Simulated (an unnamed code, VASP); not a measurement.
**One calculation of TiNiH, two programs**

```
Ni Ti H
1.0
     1.66909   -4.74779    0.00000
     1.66909    4.74779    0.00000
     0.00000    0.00000    3.84050
Ni Ti H
2 2 2
Cartesian
  1.7106 0.7851 0.9939
  1.6689 -0.8526 2.9357
  1.6887 3.3897 0.9944
  1.6990 -3.4216 2.8876
  1.6114 -3.9781 0.9614
  1.6883 3.9904 2.8837
```

Change from the starting cell: atoms moved at random, drawn with an rms of 0.05 Å.

Alike in both runs: task single point; functional PBE; k mesh 8 × 8 × 7; occupations fermi-dirac, width 0.05 eV; collinear spin, ferromagnetic start.

```csv
,VASP,unnamed code
version,VASP 6.6.1,unnamed code
potentials or method,"VASP PAW PBE potentials, release 64 (Ni, Ti_sv, H)",unnamed-code PAW
plane-wave cutoff (eV),520,420
valence electrons in the cell,46,62
```

The unnamed code gave:

| Property | Result |
| --- | --- |
| gap on the k mesh at the Fermi level (eV) | none |
| pressure (GPa) | 1.1 |
| largest component of the traceless stress (GPa) | 0.59 |
| rms of the force components (eV/Å) | 0.257 |
| net moment per atom (μB) | 0.00 |

Estimate VASP's values.

gap on the k mesh at the Fermi level (eV): none; pressure (GPa): 1.1; largest component of the traceless stress (GPa): 0.76; rms of the force components (eV/Å): 0.260; net moment per atom (μB): 0.00.

Atom by atom the forces differ by 0.006 eV/Å (rms over components). A gap of «none» marks a metal or a gap that the smearing closes. The two sets of potentials don't hold the same shells in valence.

Caveats: the starting moments weren't kept (unnamed code).

How long it took:

- unnamed code: 203 s of wall time on 2 threads of an Intel Xeon at 2.5 GHz (Skylake/Cascade Lake), started by `dft run input.yaml --threads 2 --pin off --max-ram 5120MiB --backend cpu --events-out ev --progress --plain --runs-dir out`.

Each run was timed once on a host shared with other jobs, which can slow it. A time includes anything else that the run computed. The unnamed code was a development build.
